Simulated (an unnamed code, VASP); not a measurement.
# TiO2 (Anatase) in two plane-wave programs

Aim: how closely do two programs agree when they are given the same cell, functional and k mesh? The structure shown is the end of the unnamed-code relaxation below.

Program: the unnamed code. Level of theory: plane waves, with VASP 6.6.1 beside it; PBEsol. Results are calculated unless marked as measured.

## 1. The structure

The structure is tetragonal, space group I4_1/amd (No. 141). Conventional cell: a = 3.845 Å, b = 3.845 Å, c = 9.291 Å, α = 90.00°, β = 90.00°, γ = 90.00°. O has 3 Ti at 1.96 Å nearest. Nearest to Ti lie 6 O at 1.96 Å. Farther neighbours and most contacts between anions are not listed.

## 2. The unnamed code: relaxation, PBEsol

The unnamed code runs on its PAW soft_1 files.

This run makes the geometry at which the two programs are then compared.

The input, input.yaml:

```yaml
crystal:
  lattice:
    - [-1.9225569783, 1.9225569783, 4.7078094915]
    - [1.9225569783, -1.9225569783, 4.7078094915]
    - [1.9225569783, 1.9225569783, -4.7078094915]
  atoms:
    - { symbol: O, position: [0.2093789013, 0.2093789013, 0.0] }
    - { symbol: O, position: [0.9593789013, 0.4593789013, 0.5] }
    - { symbol: O, position: [0.5406210987, 0.0406210987, 0.5] }
    - { symbol: O, position: [0.7906210987, 0.7906210987, 0.0] }
    - { symbol: Ti, position: [0.0, 0.0, 0.0] }
    - { symbol: Ti, position: [0.75, 0.25, 0.5] }
  conventional_axes: [[0, 1, 1], [1, 0, 1], [1, 1, 0]]
kpoints:
  mp_grid: { grid: [12, 12, 12] }
hamiltonian:
  xc: pbesol
  pseudopotentials: { kind: paw, paw: { folder: soft_1 }, xc_functional: pbe }
scf:
  occupations: { method: fixed }
output:
  forces: true
  stress: true
  eigenvalues: true
relax:
  adjacent_minimum: "off"
  f_tol: 0.001
  max_steps: 60
  cell: { stress_tol: 0.01, fix: [a, b, gamma] }
```

The run is started by

```
$ dft run input.yaml --threads 4 --pin off --max-ram 16384MiB --backend cpu --events-out ev --progress --plain --runs-dir out
```

Numbers of over 12 decimals in the logs are rounded to 6 here.

What it wrote:

```text
Engine: dft, aarch64-unknown-linux-gnu
Pseudopotentials: kind: paw
Pseudopotential: O, paw, valence charge 6, recommended cutoff 420 eV (normal), soft_1/O.paw
Pseudopotential: Ti, paw, valence charge 12, recommended cutoff 420 eV (normal), soft_1/Ti.paw
Functional definition: PBEsol
  exchange = pbesol_x
  correlation = pbesol_c
Crystal: 6 atoms, lattice volume = 69.604 Å³
Basis set: ecut = 420 eV, 1371 PW (Γ), exchange–correlation on 80×80×80 points (8 copies of the dense FFT grid, shifted against one another)
Bands: 30, of which v1, the nominal top of the filled ones, is band 24 counted from 1 (23 counted from 0)
Symmetry: 16 space group operations
Space group: I41/amd (ITA 141), of the structure as read, at distance tolerance 4.1e-5 Å
k-points: 163 of 1728
Non-local potential: O, projectors of the file, l = 0: 2, l = 1: 2, l = 2: 1
Non-local potential: Ti, projectors of the file, l = 0: 3, l = 1: 2, l = 2: 3, l = 3: 1
PAW form: soft (Blöchl's): semilocal exchange-correlation on the pseudo side does not see the compensation charge
PAW frozen core: O, regenerated for the run's functional, and the local potential with it (the file was generated under x = pbe(κ = 0.804, μ = 0.219515), c = pbe(β = 0.066725))
PAW frozen core: Ti, regenerated for the run's functional, and the local potential with it (the file was generated under x = pbe(κ = 0.804, μ = 0.219515), c = pbe(β = 0.066725))
PAW one-centre angular grid: O, 110 points (default); XC on 64 Gauss nodes
PAW one-centre angular grid: Ti, 590 points (default); XC on 64 Gauss nodes
Initial density: superposition of atomic densities (chi_scale 0.1, normalization cell, long waves kept (reshape's long-wave potential 0.00 eV rms))
Initial wavefunctions: pseudopotential atomic-orbital guess
Functional: x = pbesol(κ = 0.804, μ = 0.123457), c = pbesol(β = 0.046)
SCF iter   1: F=—  HF=-7199.963428 eV  |F-HF|=—  |Δ(HF+E_count)|=         —  Δρ=5.07e-2  dr2=1.92e0  ethr=3.10e-3  ⟨swp⟩=3.5  Hψ=15988  notcnv=0  defer=304
preconditioner: auto → none  [insulator: Δε(μ)=2.042 eV  Ē_g=9.556 eV  n_scr=14 (ndim 8)  ℏωp=25.2 eV  f_vac=0.000  ε∞_Penn≈7.9]
SCF iter   2: F=—  HF=-7199.715420 eV  |F-HF|=—  |Δ(HF+E_count)|=   2.48e-1  Δρ=3.72e-2  dr2=6.12e-1  ethr=3.10e-3  ⟨swp⟩=2.0  Hψ=9334  notcnv=0  defer=284
SCF iter   3: F=—  HF=-7199.868596 eV  |F-HF|=—  |Δ(HF+E_count)|=   1.53e-1  Δρ=3.74e-2  dr2=1.09e0  ethr=1.28e-3  ⟨swp⟩=2.5  Hψ=8070  notcnv=0  defer=454
SCF iter   4: F=—  HF=-7199.690134 eV  |F-HF|=—  |Δ(HF+E_count)|=   1.78e-1  Δρ=6.57e-3  dr2=1.42e-2  ethr=1.28e-3  ⟨swp⟩=2.4  Hψ=8990  notcnv=0  defer=271
SCF iter   5: F=—  HF=-7199.696853 eV  |F-HF|=—  |Δ(HF+E_count)|=   6.72e-3  Δρ=1.59e-3  dr2=1.61e-3  ethr=2.97e-5  ⟨swp⟩=2.7  Hψ=8601  notcnv=0  defer=630
SCF iter   6: F=—  HF=-7199.696704 eV  |F-HF|=—  |Δ(HF+E_count)|=   1.48e-4  Δρ=8.22e-4  dr2=5.40e-4  ethr=3.35e-6  ⟨swp⟩=2.0  Hψ=8523  notcnv=0  defer=651
SCF iter   7: F=—  HF=-7199.696615 eV  |F-HF|=—  |Δ(HF+E_count)|=   8.93e-5  Δρ=2.84e-4  dr2=6.54e-5  ethr=1.13e-6  ⟨swp⟩=2.0  Hψ=6787  notcnv=0  defer=652
SCF iter   8: F=—  HF=-7199.696592 eV  |F-HF|=—  |Δ(HF+E_count)|=   2.35e-5  Δρ=4.71e-5  dr2=1.77e-6  ethr=1.36e-7  ⟨swp⟩=2.0  Hψ=5920  notcnv=0  defer=266
SCF iter   9: F=-7199.696592 eV  HF=-7199.696592 eV  |F-HF|=6.20e-9  |Δ(HF+E_count)|=   2.41e-7  Δρ=3.22e-6  dr2=8.27e-9  ethr=2.08e-10  ⟨swp⟩=8.7  Hψ=23477  notcnv=0
SCF 1 converged in 9 iterations: F = -7199.696592 eV  dr2 = 8.27e-9
  greatest PAW one-centre occupation: 0.998 electrons in one spin orbital (limit 2), on the Ti atom at site 5 (counted from 0), in its partial waves of l = 0
relax step   1: F+E_penalty+E_count = -7199.69659151 eV  Δ(F+E_penalty+E_count) = +0.000e0 eV  max|allowed force component| = 1.028e-2 eV/Å  Δτ_max = 0.0000 Å  P = -5.815 GPa  Ω = 69.604 Å³  fix = [a, b, gamma]  reactions: a -7.390, b -7.390 GPa  (9 SCF iters, dr2 threshold 1.00e-7 eV, accepted)
[...]
relax step   5: F+E_penalty+E_count = -7199.70404648 eV  Δ(F+E_penalty+E_count) = +2.057e-3 eV  max|allowed force component| = 7.501e-4 eV/Å  Δτ_max = 0.0000 Å  P = -3.953 GPa  Ω = 68.712 Å³  fix = [a, b, gamma]  reactions: a -5.875, b -5.875 GPa  stress off target by 1.07e-1 GPa on what of the cell is left free  SCF on the basis re-selected at this cell (its energy is not comparable with the rows above)  (7 SCF iters)
[...]
relax step   6: F+E_penalty+E_count = -7199.70414175 eV  Δ(F+E_penalty+E_count) = -9.527e-5 eV  max|allowed force component| = 2.200e-4 eV/Å  Δτ_max = 0.0005 Å  P = -3.881 GPa  Ω = 68.680 Å³  energy of the carried Pulay correction = +8.474e-5 eV  fix = [a, b, gamma]  reactions: a -5.820, b -5.820 GPa  (5 SCF iters, dr2 threshold 2.88e-8 eV, accepted)
[...]
relax step   7: F+E_penalty+E_count = -7199.70405063 eV  Δ(F+E_penalty+E_count) = +9.112e-5 eV  max|allowed force component| = 2.135e-4 eV/Å  Δτ_max = 0.0000 Å  P = -3.882 GPa  Ω = 68.680 Å³  fix = [a, b, gamma]  reactions: a -5.820, b -5.820 GPa  stress off target by 6.58e-3 GPa on what of the cell is left free  SCF on the basis re-selected at this cell (its energy is not comparable with the rows above)  (6 SCF iters)
basis re-selected at this cell: Δ(F+E_penalty+E_count) = +9.112e-5 eV, ΔP = -0.001 GPa vs the last step (what re-selecting the basis moved, of the pressure what is left beyond the Pulay correction that the steps carried, after the strain that the cell walked since its last selection, with what the two solves' SCF thresholds leave and, on support functions, any second-order correction that the steps lacked; it is no m [...]
SCF converged after 6 iterations
Free energy (F): -7199.704051 eV
Harris-Foulkes:  -7199.704051 eV  (|F-HF|=1.82e-12)
Internal energy: -7199.704051 eV  (E = F + TS)
E sigma→0 (E₀):  -7199.704051 eV
Fermi energy:    7.032836 eV
--- Per-component energies (eV) ---
  E_band       = -467.780162
  E_kinetic    = 1227.680043
  E_local      = -3680.101838  (includes V_loc(G=0)·N_el)
  E_nonlocal   = 326.654896
  E_hartree    = 1411.482699
  E_xc         = -513.933303
  E_vxc        = -653.694431  (∫ρ·V_xc dr)
  E_paw        = -2656.631828  (= ΣΔE_a)
  E_vpaw       = -511.287215  (= ΣTr[D̂ρ^β])
  E_aug_tail   = 0.002987  (compensation charges beyond the density's cutoff)
  E_ewald      = -3315.277629
  E_core_change = 0.419921  (= ΣΔE_core)
  E_smearing   = -0.000000  (= −TS)
  E_closure    = -0.000000  (closes the sum)
  Σ components = -7199.704051   (vs F -7199.704051, Δ=0.00e0)
--- Forces (eV/Å), atoms counted from 1 ---
  atom   1  O      0.00000000    -0.00000000     0.00021353
  atom   2  O     -0.00000000    -0.00000000     0.00021353
  atom   3  O     -0.00000000     0.00000000    -0.00021353
  atom   4  O      0.00000000     0.00000000    -0.00021353
  atom   5  Ti    -0.00000000    -0.00000000    -0.00000000
  atom   6  Ti     0.00000000    -0.00000000     0.00000000
  max |Σ_I F_I| component: 5.64e-18 eV/Å
--- Stress (GPa, compression-positive) ---
       -5.819890      -0.000000       0.000000
       -0.000000      -5.819890      -0.000000
        0.000000       0.000000      -0.006579
  P = ⅓ Tr σ = -3.8821 GPa (-38.821 kbar)
--- Band table (eV; the first three rows and the last of 163) ---
  k-point 0: bands = [... 20 lower, 6.3454, 6.3559, 6.5145, 6.5145, 8.9768, 9.8298, 10.7598, 10.7598, ... 2 higher]
  k-point 1: bands = [... 20 lower, 6.1714, 6.1765, 6.3398, 6.6158, 9.2893, 9.8740, 10.4796, 10.6771, ... 2 higher]
  k-point 2: bands = [... 20 lower, 5.6998, 5.9337, 6.4137, 6.6920, 9.9092, 9.9416, 10.1316, 10.5420, ... 2 higher]
  k-point 162: bands = [... 20 lower, 5.7591, 5.7591, 6.8375, 6.8375, 9.3870, 9.3870, 10.6954, 10.6954, ... 2 higher]
--- Relaxed structure (5 steps of the walk, 5 accepted, 2 SCFs on fresh bases) ---
  F+E_penalty+E_count = -7199.70405063 eV   max|allowed force component| = 2.135e-4 eV/Å   (the final SCF, on the basis selected at the relaxed cell)
  cell:  # Å, volume = 68.6798 Å³
    - [-1.9225569783, 1.9225569783, 4.645266]
    - [1.9225569783, -1.9225569783, 4.645266]
    - [1.9225569783, 1.9225569783, -4.645266]
  atoms:
    - { symbol: O, position: [0.211092, 0.211092, 0] }
    - { symbol: O, position: [0.961092, 0.461092, 0.500000] }
    - { symbol: O, position: [0.538908, 0.038908, 0.500000] }
    - { symbol: O, position: [0.788908, 0.788908, 0] }
    - { symbol: Ti, position: [0, 0, 0] }
    - { symbol: Ti, position: [0.750000, 0.250000, 0.500000] }
```

Wall time 39 s (4 threads of Arm Neoverse V1, shared host); peak memory 0.6 GiB.

## 3. VASP: single point, PBEsol, pair 1

The same cell, functional and mesh now go to VASP, with its own data sets.

Lines of VASP's logs that name or quote its potential files are left out.

The input, INCAR:

```
SYSTEM = TiO2
PREC = Accurate
ENCUT = 600
EDIFF = 1E-06
NELM = 120
ISMEAR = 0
SIGMA = 0.01
LREAL = .FALSE.
ALGO = Normal
GGA = PS
NBANDS = 30
LASPH = .TRUE.
LORBIT = 11
LWAVE = .FALSE.
LCHARG = .FALSE.
ISIF = 2
GGA_COMPAT = .FALSE.
EFERMI = MIDGAP
KPAR = 2
```

The input, POSCAR:

```
TiO2
1.0
   -1.9225569783      1.9225569783      4.6452659773
    1.9225569783     -1.9225569783      4.6452659773
    1.9225569783      1.9225569783     -4.6452659773
O Ti
4 2
Direct
    0.2110916185      0.2110916185      0.0000000000
    0.9610916185      0.4610916185      0.5000000000
    0.5389083815      0.0389083815      0.5000000000
    0.7889083815      0.7889083815      0.0000000000
    0.0000000000      0.0000000000      0.0000000000
    0.7500000000      0.2500000000      0.5000000000
```

The input, KPOINTS:

```
Automatic mesh
0
Gamma
12 12 12
0 0 0
```

Potentials, in the order of the species: O and Ti_sv (PBE family, release 64).

The run is started by

```
$ mpirun -np 2 vasp_std
```

What it wrote:

```text
[banner, memory and clock lines left out]
running    2 mpi-ranks, on    1 nodes
 distrk:  each k-point on    1 cores,    2 groups
 distr:  one band on    1 cores,    1 groups

 POSCAR found type information on POSCAR O Ti
 POSCAR found :  2 types and       6 ions
|                                                                             |
|               ----> ADVICE to this user running VASP <----                  |
|                                                                             |
|     You enforced a specific xc type in the INCAR file but a different       |
|     [... a line on the potential file left out ...]
|     I HOPE YOU KNOW WHAT YOU ARE DOING!                                     |
|                                                                             |

 LDA part: xc-table for (Slater+PW92), standard interpolation
 POSCAR, INCAR and KPOINTS ok, starting setup
 FFT: planning ... GRIDC
 FFT: planning ... GRID_SOFT
 FFT: planning ... GRID
 WAVECAR not read
 entering main loop
       N       E                     dE             d eps       ncg     rms          rms(c)
DAV:   1     0.705104833184E+03    0.70510E+03   -0.26724E+04  9780   0.204E+03
DAV:   2     0.504549717034E+02   -0.65465E+03   -0.62272E+03 10474   0.576E+02
DAV:   3    -0.668555020836E+02   -0.11731E+03   -0.11461E+03 14534   0.214E+02
DAV:   4    -0.722326728955E+02   -0.53772E+01   -0.53699E+01 13922   0.479E+01
DAV:   5    -0.724604850071E+02   -0.22781E+00   -0.22775E+00 13522   0.799E+00    0.315E+01
DAV:   6    -0.567384438836E+02    0.15722E+02   -0.97652E+01 12578   0.958E+01    0.116E+01
DAV:   7    -0.563884626626E+02    0.34998E+00   -0.14943E+01 12592   0.317E+01    0.853E+00
DAV:   8    -0.563023214048E+02    0.86141E-01   -0.31842E+00 11656   0.181E+01    0.359E+00
DAV:   9    -0.561774751105E+02    0.12485E+00   -0.84610E-01 12044   0.864E+00    0.103E+00
DAV:  10    -0.561872749483E+02   -0.97998E-02   -0.10155E-01 11690   0.246E+00    0.512E-01
DAV:  11    -0.561825838190E+02    0.46911E-02   -0.28687E-02 11122   0.107E+00    0.102E-01
DAV:  12    -0.561827442168E+02   -0.16040E-03   -0.27396E-03 11174   0.544E-01    0.139E-01
DAV:  13    -0.561825939477E+02    0.15027E-03   -0.47612E-04 11566   0.233E-01    0.345E-02
DAV:  14    -0.561825945219E+02   -0.57414E-06   -0.10690E-04 13556   0.952E-02    0.162E-02
DAV:  15    -0.561825938702E+02    0.65171E-06   -0.19911E-05 12356   0.461E-02    0.506E-03
DAV:  16    -0.561825937994E+02    0.70715E-07   -0.65357E-07  5916   0.913E-03
   1 F= -.56182594E+02 E0= -.56182594E+02  d E =0.000000E+00
```

Parts of OUTCAR (step 3):

```text
ion  position               nearest neighbor table
   1  0.211  0.211  0.000-   6 1.96   6 1.96   5 1.96
   2  0.961  0.461  0.500-   5 1.96   5 1.96   6 1.96
   3  0.539  0.039  0.500-   5 1.96   5 1.96   6 1.96
   4  0.789  0.789  0.000-   6 1.96   6 1.96   5 1.96
   5  0.000  0.000  0.000-   3 1.96   2 1.96   3 1.96   2 1.96   1 1.96   4 1.96
   6  0.750  0.250  0.500-   4 1.96   1 1.96   4 1.96   1 1.96   2 1.96   3 1.96

  LATTYP: Found a body centered tetragonal cell.
 ALAT       =     3.8451139566
 C/A-ratio  =     2.4161915770

 Subroutine GETGRP returns: Found 16 space group operations
 (whereof  8 operations were pure point group operations)

The static configuration has the point symmetry D_2d.
 The point group associated with its full space group is D_4h.

 Found    163 irreducible k-points:

   k-points           NKPTS =    163   k-points in BZ     NKDIM =    163   number of bands    NBANDS=     30

   dimension x,y,z NGX =    48 NGY =   48 NGZ =   48
   dimension x,y,z NGXF=    96 NGYF=   96 NGZF=   96

   ENCUT  =  600.0 eV  44.10 Ry    6.64 a.u.  10.75 10.75 10.75*2*pi/ulx,y,z

   NELECT =      48.0000    total number of electrons

 k-points in reciprocal lattice and weights: Automatic mesh
   0.00000000  0.00000000  0.00000000       0.001
   0.08333333 -0.00000000  0.00000000       0.005
   0.16666667 -0.00000000  0.00000000       0.005
   0.25000000  0.00000000  0.00000000       0.005
   0.33333333 -0.00000000  0.00000000       0.005
   0.41666667 -0.00000000  0.00000000       0.005
   0.50000000  0.00000000  0.00000000       0.002
   0.08333333  0.08333333  0.00000000       0.005
   0.16666667  0.08333333  0.00000000       0.009
[...]
-0.41666667 -0.41666667  0.41666667       0.001
   0.50000000  0.50000000  0.50000000       0.001

 average (electrostatic) potential at core
       1 -70.4008       2 -70.4008       3 -70.4008       4 -70.4008       5 -77.0895
       6 -77.0895

 E-fermi :   4.1667

 k-point     1 :       0.0000    0.0000    0.0000
  band No.  band energies     occupation
    ...
     20       2.5104      2.00000
     21       2.5104      2.00000
     22       2.5207      2.00000
     23       2.6850      2.00000
     24       2.6850      2.00000
     25       5.1257      0.00000
     26       5.9781      0.00000
     27       6.9089      0.00000
     28       6.9089      0.00000
     29       7.0138      0.00000
    ...

 k-point     2 :       0.0833   -0.0000    0.0000
  band No.  band energies     occupation
    ...
     20       2.3254      2.00000
     21       2.4479      2.00000
     22       2.5027      2.00000
     23       2.5865      2.00000
     24       2.7073      2.00000
     25       5.2978      0.00000
     26       6.0010      0.00000
     27       6.7262      0.00000
     28       6.8968      0.00000
     29       6.9068      0.00000
    ...

 k-point     3 :       0.1667   -0.0000    0.0000
  band No.  band energies     occupation
    ...
     20       1.9289      2.00000
     21       2.1658      2.00000
     22       2.4635      2.00000
     23       2.4967      2.00000
     24       2.6967      2.00000
     25       5.6893      0.00000
     26       6.0743      0.00000
     27       6.4705      0.00000
     28       6.7808      0.00000
     29       6.8690      0.00000
    ...

  Total       -2.3339851     -2.3339851      0.2445417      0.0000000      0.0000000      0.0000000
  in kB      -54.4477125    -54.4477125      5.7047230      0.0000000      0.0000000      0.0000000
  external PRESSURE =     -34.3969007 kB  Pullay stress =       0.0000000 kB

  energy-cutoff  :      600.00
  volume of cell :       68.68
      direct lattice vectors                 reciprocal lattice vectors
    -1.922556978  1.922556978  4.645265977     0.000000000  0.260070316  0.107636463
     1.922556978 -1.922556978  4.645265977     0.260070316  0.000000000  0.107636463
     1.922556978  1.922556978 -4.645265977     0.260070316  0.260070316  0.000000000

 POSITION                                       TOTAL-FORCE (eV/Angst)
 -----------------------------------------------------------------------------------
      0.00000      0.00000      1.96115        -0.000000      0.000000      0.027096
      0.00000      1.92256      4.28379         0.000000     -0.000000      0.027096
      0.00000      1.92256      0.36148         0.000000     -0.000000     -0.027096
      0.00000      0.00000      7.32938        -0.000000      0.000000     -0.027096
      0.00000      0.00000      0.00000        -0.000000     -0.000000     -0.000000
      0.00000      1.92256      2.32263        -0.000000     -0.000000     -0.000000
 -----------------------------------------------------------------------------------
    total drift:                                0.000000      0.000000     -0.000000

  FREE ENERGIE OF THE ION-ELECTRON SYSTEM (eV)
  ---------------------------------------------------
  free  energy   TOTEN  =       -56.1825937994 eV

  energy  without entropy=      -56.1825937994  energy(sigma->0) =      -56.18259380

 total charge
# of ion       s       p       d       tot
------------------------------------------
    1        1.563   3.479   0.000   5.042
    2        1.563   3.479   0.000   5.042
    3        1.563   3.479   0.000   5.042
    4        1.563   3.479   0.000   5.042
    5        2.224   6.300   1.749  10.272
    6        2.224   6.300   1.749  10.272
--------------------------------------------------
tot         10.699  26.516   3.498  40.712

[... 3 further parts left out ...]
```

This run has no spin polarisation, so a moment on Ti, if there is one, isn't seen.

## 4. Side by side

Known differences besides the potentials themselves: fixed occupations in the unnamed code, narrow Gaussian smearing in VASP; the cutoff is 420 eV in the unnamed code and 600 eV in VASP; the unnamed code makes its cores anew for this functional, VASP keeps those of its PBE data sets; the unnamed code's pressure holds a Pulay correction, VASP's none. Total energies have different zeros and are not compared.

Both answers:

```
              quantity  unnamed  VASP  difference
        pressure (GPa)   -3.88  -3.44       -0.44
gap on the k mesh (eV)   1.944  1.918      +0.026
```

The largest component of a force difference here is 27 meV/Å. A gap on the mesh is an upper bound, since the band edges may lie between its points.

(Part 1 of 2 ends here.)

[Lines on the potential files, build, host, timing and source positions are cut from VASP's logs without a mark.]

[Logs are printed without paths, hosts, clocks, repeated set-up lines and the standing remarks that a program may print on its own settings, such as how far it seeks lower states.]

[Hosts, paths, dates, database ids (printed as entryN), source tags and the programs' standing remarks are cut or masked in the printed files.]

[VASP runs that did not converge can be left out without a line of their own.]
